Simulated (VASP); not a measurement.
# Al6C in VASP: relaxation of the atoms with PBEsol

Aim: the relaxation of the atoms of Al6C with PBEsol.

All numbers are computed with VASP 6.6.1; they aren't measurements. Logs are shortened: lines on timing, memory, paths and dates and some standing lists are left out, and cuts for length are marked.

## (1) The cell of the first run

The cell holds a slab with vacuum, 7 atoms: a = 2.839 Å, b = 4.016 Å, c = 26.099 Å, α = 90.00°, β = 90.00°, γ = 90.00°.

## (2) Relaxation of the atoms, PBEsol

INCAR

```
SYSTEM = Al6C
ALGO = Normal
DIPOL = 0.5 0.5 0.483
EDIFF = 1E-6
EDIFFG = -0.03
ENCUT = 520
GGA = PS
IBRION = 2
IDIPOL = 3
ISIF = 2
ISMEAR = 0
LASPH = .True.
LCHARG = .False.
LDIPOL = .True.
LREAL = .False.
LWAVE = .False.
NELM = 80
NSW = 90
PREC = Accurate
SIGMA = 0.1
```

KPOINTS

```
k-points
0
Gamma
  10 7 1
  0 0 0
```

POSCAR

```
Al6C
1.0
    2.8394270062      0.0000000000      0.0000000000
    0.0000000000      4.0155561815      0.0000000000
    0.0000000000      0.0000000000     26.0985675155
Al C
6 1
Selective dynamics
Direct
    0.5000000000      0.5000000000      0.3256883733  F F F
    0.0000000000      0.0000000000      0.3800865123  F F F
    0.5000000000      0.5000000000      0.4344846513  F F F
    0.0000000000      0.0000000000      0.4863154555  T T T
    0.5000000000      0.5000000000      0.5431153486  T T T
    0.0000000000      0.0000000000      0.5914115929  T T T
    0.5000000000      0.5000000000      0.6189993140  T T T
```

Potentials or basis: VASP PAW PBE potentials, release 64 (Al, C).

Command:

```bash
$ cat potpaw_PBE.64/Al/POTCAR potpaw_PBE.64/C/POTCAR > POTCAR
$ mpirun -np 1 vasp_std > vasp.out
```

OUTCAR:

```text
SYSTEM = Al6C
   EDIFF = 1E-6
   EDIFFG = -0.03
   ENCUT = 520
   GGA = PS
   IBRION = 2
   ISIF = 2
   ISMEAR = 0
   LASPH = .True.
   LREAL = .False.
   NELM = 80
   NSW = 90
   PREC = Accurate

 ion  position               nearest neighbor table
   1  0.500  0.500  0.326-   2 2.84   2 2.84   2 2.84   2 2.84   3 2.84
   2  0.000  0.000  0.380-   4 2.77   3 2.84   1 2.84   1 2.84   3 2.84   1 2.84   3 2.84   1 2.84
                             3 2.84
   3  0.500  0.500  0.434-   4 2.81   4 2.81   4 2.81   4 2.81   5 2.84   2 2.84   2 2.84   2 2.84
                             2 2.84   1 2.84
   4  0.000  0.000  0.486-   6 2.74   2 2.77   3 2.81   3 2.81   3 2.81   3 2.81   5 2.87   5 2.87
                             5 2.87   5 2.87
   5  0.500  0.500  0.543-   7 1.98   6 2.76   6 2.76   6 2.76   6 2.76   3 2.84   4 2.87   4 2.87
                             4 2.87   4 2.87
   6  0.000  0.000  0.591-   7 2.56   7 2.56   7 2.56   7 2.56   4 2.74   5 2.76   5 2.76   5 2.76
                             5 2.76
   7  0.500  0.500  0.619-   5 1.98   6 2.56   6 2.56   6 2.56   6 2.56

  LATTYP: Found a simple orthorhombic cell.
 ALAT       =     2.8394270062
 B/A-ratio  =     1.4142135624
 C/A-ratio  =     9.1914909094

  Lattice vectors:

 A1 = (   2.8394270062,   0.0000000000,   0.0000000000)
 A2 = (   0.0000000000,   4.0155561815,   0.0000000000)
 A3 = (   0.0000000000,   0.0000000000,  26.0985675155)

Analysis of symmetry for initial positions (statically):
=====================================================================
 Subroutine PRICEL returns:
 Original cell was already a primitive cell.

 Routine SETGRP: Setting up the symmetry group for a
 simple orthorhombic supercell.

 Subroutine GETGRP returns: Found  4 space group operations
 (whereof  4 operations were pure point group operations)
 out of a pool of  8 trial point group operations.

The static configuration has the point symmetry C_2v.

Analysis of symmetry for dynamics (positions and initial velocities):
=====================================================================
 Subroutine PRICEL returns:
 Original cell was already a primitive cell.

 Routine SETGRP: Setting up the symmetry group for a
 simple orthorhombic supercell.

 Subroutine GETGRP returns: Found  4 space group operations
 (whereof  4 operations were pure point group operations)
 out of a pool of  8 trial point group operations.

The dynamic configuration has the point symmetry C_2v.

Analysis of constrained symmetry for selective dynamics:
=====================================================================
 Subroutine PRICEL returns:
 Original cell was already a primitive cell.

 Routine SETGRP: Setting up the symmetry group for a
 simple orthorhombic supercell.

 Subroutine GETGRP returns: Found  4 space group operations
 (whereof  4 operations were pure point group operations)
 out of a pool of  8 trial point group operations.

The constrained configuration has the point symmetry C_2v.

 Subroutine INISYM returns: Found  4 space group operations
 (whereof  4 operations are pure point group operations),
 and found     1 'primitive' translations

----------------------------------------------------------------------------------------

                                     Primitive cell

  volume of cell :     297.5727

  direct lattice vectors                    reciprocal lattice vectors
     2.839427006  0.000000000  0.000000000     0.352183732  0.000000000  0.000000000
     0.000000000  4.015556182  0.000000000     0.000000000  0.249031505  0.000000000
     0.000000000  0.000000000 26.098567516     0.000000000  0.000000000  0.038316279

  length of vectors
     2.839427006  4.015556182 26.098567516     0.352183732  0.249031505  0.038316279

  position of ions in fractional coordinates (direct lattice)
     0.500000000  0.500000000  0.325688373
     0.000000000  0.000000000  0.380086512
     0.500000000  0.500000000  0.434484651
     0.000000000  0.000000000  0.486315455
     0.500000000  0.500000000  0.543115349
     0.000000000  0.000000000  0.591411593
     0.500000000  0.500000000  0.618999314

  ion indices of the primitive-cell ions
   primitive index   ion index
                 1           1
                 2           2
[... 90 lines left out ...]
   EFERMI =   0.00;   METHOD = LEGACY
   ISMEAR =     0;   SIGMA  =   0.10  broadening in eV -4-tet -1-fermi 0-gaus
   EFERMI_NEDOS =   21; number of points for ismear=-14 and -15
   IALGO  =     38    algorithm
   IMIX   =      4    mixing-type and parameters
     AMIX     =   0.40;   BMIX     =  1.00
     AMIX_MAG =   1.60;   BMIX_MAG =  1.00
  volume/ion in A,a.u.               =      42.51       286.87
  Fermi-wavevector in a.u.,A,eV,Ry     =   0.687097  1.298425  6.423341  0.472102
  Thomas-Fermi vector in A             =   1.767514
   LORBIT       =      0    0 simple, 1 ext, 2 COOP (PROOUT), +10 PAW based schemes
   GGA     = PS    functional components
   LHFCALC =     F    Hartree Fock is set to
   AEXX    =    0.0000 exact exchange contribution
   IVDW    =     0    specifies the selected vdW correction
   LEPSILON=     F    determine dielectric tensor
   LRPA    =     F    only Hartree local field effects (RPA)
 conjugate gradient relaxation of ions
 non-spin polarized calculation
 Gauss-broadening in eV      SIGMA  =   0.10
  energy-cutoff  :      520.00
  volume of cell :      297.57
 maximum number of plane-waves:      8047
 NGX is ok and might be reduce to    24
   NGX = 11   NGY = 15   NGZ = 97

--------------------------------------- Ionic step        1  -------------------------------------------

 number of electron      22.0000000 magnetization

 Free energy of the ion-electron system (eV)
  ---------------------------------------------------
  ext. energy  EPLUGINS =         0.00000000
  ---------------------------------------------------
  free energy    TOTEN  =       -29.36598992 eV

  energy without entropy =      -29.35508003  energy(sigma->0) =      -29.36053497

------------------------ aborting loop because EDIFF is reached ----------------------------------------

  FORCE on cell =-STRESS in cart. coord.  units (eV):
  Direction    XX          YY          ZZ          XY          YZ          ZX
  --------------------------------------------------------------------------------------
  -------------------------------------------------------------------------------------
  Total       -2.6856704     -5.9740745      0.9949176      0.0000000      0.0000000      0.0000000
  in kB      -14.4600636    -32.1653390      5.3567900      0.0000000      0.0000000      0.0000000
  external PRESSURE =     -13.7562042 kB  Pullay stress =       0.0000000 kB
[... 104 lines left out ...]
  FREE ENERGIE OF THE ION-ELECTRON SYSTEM (eV)
  ---------------------------------------------------
  free  energy   TOTEN  =       -29.9621429712 eV

  energy  without entropy=      -29.9481271995  energy(sigma->0) =      -29.95513509

 E-fermi :  -0.0067     XC(G=0):  -4.4229

 val. band max:       -0.0082402463   @ k =   0.5000   0.1429   0.0000
 cond. band min:       0.0246148420   @ k =   0.4000   0.1429   0.0000
 fundamental gap:      0.0328550883
 Fermi energy:        -0.0066875783

 k-point     1 :       0.0000    0.0000    0.0000
  band No.  band energies     occupation
      1     -12.1138      2.00000
      2     -10.6835      2.00000
      3      -8.8854      2.00000
      4      -6.2764      2.00000
      5      -3.8522      2.00000
      6      -3.5603      2.00000
      7      -2.8346      2.00000
      8      -2.4530      2.00000
      9      -1.3632      2.00000
     10      -0.9192      2.00000
     11      -0.8024      2.00000
     12       0.7372      0.00000
     13       1.4757      0.00000
     14       1.5487      0.00000
[... 401 lines left out ...]
      2      -5.0745      2.00000
      3      -4.8687      2.00000
      4      -4.3219      2.00000
      5      -4.2929      2.00000
      6      -3.4752      2.00000
      7      -3.4532      2.00000
      8      -3.1047      2.00000
      9      -2.6976      2.00000
     10      -2.2112      2.00000
     11      -1.9413      2.00000
     12      -1.1015      2.00000
     13      -0.6163      2.00000
     14      -0.3279      1.99999
     15       0.5678      0.00000

 vacuum level on the upper side and lower side of the slab       (xc-potential included)        -0.009        -0.313

[... ionic steps 4 to 11 ...]

--------------------------------------- Ionic step       12  -------------------------------------------

 number of electron      22.0000000 magnetization

------------------------ aborting loop because EDIFF is reached ----------------------------------------
[... 77 lines left out ...]
--------------------------------------- Ionic step       14  -------------------------------------------

 number of electron      22.0000000 magnetization

 dipolmoment           0.000000      0.000000      0.022094 electrons x Angstroem

 Free energy of the ion-electron system (eV)
  ---------------------------------------------------
  ext. energy  EPLUGINS =         0.00000000
  ---------------------------------------------------
  free energy    TOTEN  =       -30.02048720 eV

  energy without entropy =      -30.00636852  energy(sigma->0) =      -30.01342786

 E-fermi :   0.0772     XC(G=0):  -4.4501

 val. band max:       -0.0295911553   @ k =   0.2000   0.2857   0.0000
 cond. band min:       0.0839994150   @ k =   0.4000   0.1429   0.0000
 fundamental gap:      0.1135905703
 Fermi energy:         0.0771646816

 k-point     1 :       0.0000    0.0000    0.0000
  band No.  band energies     occupation
      1     -11.9511      2.00000
      2     -10.4914      2.00000
      3      -8.7792      2.00000
      4      -6.2521      2.00000
      5      -3.9079      2.00000
      6      -3.4063      2.00000
      7      -2.7421      2.00000
      8      -2.2517      2.00000
      9      -1.3428      2.00000
     10      -0.8167      2.00000
     11      -0.6844      2.00000
     12       0.8141      0.00000
     13       1.3010      0.00000
     14       1.6283      0.00000
[... 403 lines left out ...]
      4      -4.1893      2.00000
      5      -4.1593      2.00000
      6      -3.2417      2.00000
      7      -3.1955      2.00000
      8      -3.0079      2.00000
      9      -2.5596      2.00000
     10      -2.0114      2.00000
     11      -1.8522      2.00000
     12      -1.0594      2.00000
     13      -0.6188      2.00000
     14      -0.3406      2.00000
     15       0.5937      0.00000

------------------------ aborting loop because EDIFF is reached ----------------------------------------

 vacuum level on the upper side and lower side of the slab       (xc-potential included)         0.120        -0.195

  FORCE on cell =-STRESS in cart. coord.  units (eV):
  Direction    XX          YY          ZZ          XY          YZ          ZX
  --------------------------------------------------------------------------------------
  -------------------------------------------------------------------------------------
  Total       -4.8154986     -9.9532132     -0.1405239      0.0000000      0.0000000      0.0000000
  in kB      -25.9273876    -53.5896358     -0.7566024      0.0000000      0.0000000      0.0000000
  external PRESSURE =     -26.7578753 kB  Pullay stress =       0.0000000 kB
[... 22 lines left out ...]
  FREE ENERGIE OF THE ION-ELECTRON SYSTEM (eV)
  ---------------------------------------------------
  free  energy   TOTEN  =       -30.0204871971 eV

  energy  without entropy=      -30.0063685216  energy(sigma->0) =      -30.01342786

 reached required accuracy - stopping structural energy minimisation

 vacuum level on the upper side and lower side of the slab         4.512         4.193
```

Wall time 18 min (1 thread of Intel Xeon Platinum 8559C (Emerald Rapids), shared host); peak memory 0.43 GiB.

Results:

- Free energy: -30.0205 eV
- Energy gained by relaxing: 93.5 meV/atom
- Ionic steps: 14
- Band gap on the k mesh: zero (bands 11 and 12 overlap by 1.94 eV)

The path:
```
step  energy change (eV)  largest force on free atoms (eV/Å)  pressure (GPa)
   1              0.0000                              1.9565           -1.38
   2             -0.2541                              1.5066           -1.65
   3             -0.5962                              0.7284           -2.01
   4             -0.6032                              0.7556           -1.78
   5             -0.6142                              0.1901           -1.89
   6             -0.6185                              0.1717           -1.94
   7             -0.6295                              0.1212           -2.07
   8             -0.6444                              0.0935           -2.32
   9             -0.6508                              0.1385           -2.77
  10             -0.6519                              0.1278           -2.65
  11             -0.6425                              0.5616           -2.57
  12             -0.6532                              0.0939           -2.64
  13             -0.6527                              0.1216           -2.71
  14             -0.6545                              0.0219           -2.68
```

Final structure:
```
Al C
1.0
     2.83943    0.00000    0.00000
     0.00000    4.01556    0.00000
     0.00000    0.00000   26.09857
Al C
6 1
Cartesian
  1.4197 2.0078 8.5000
  0.0000 0.0000 9.9197
  1.4197 2.0078 11.3394
  0.0000 0.0000 12.8368
  1.4197 2.0078 14.1602
  0.0000 0.0000 16.0970
  1.4197 2.0078 16.1439
```

Caveat: the PAW data sets were made with another functional, which shifts forces and pressure a little.

The gap in the log of VASP goes by the Fermi energy; the results here count the filled bands.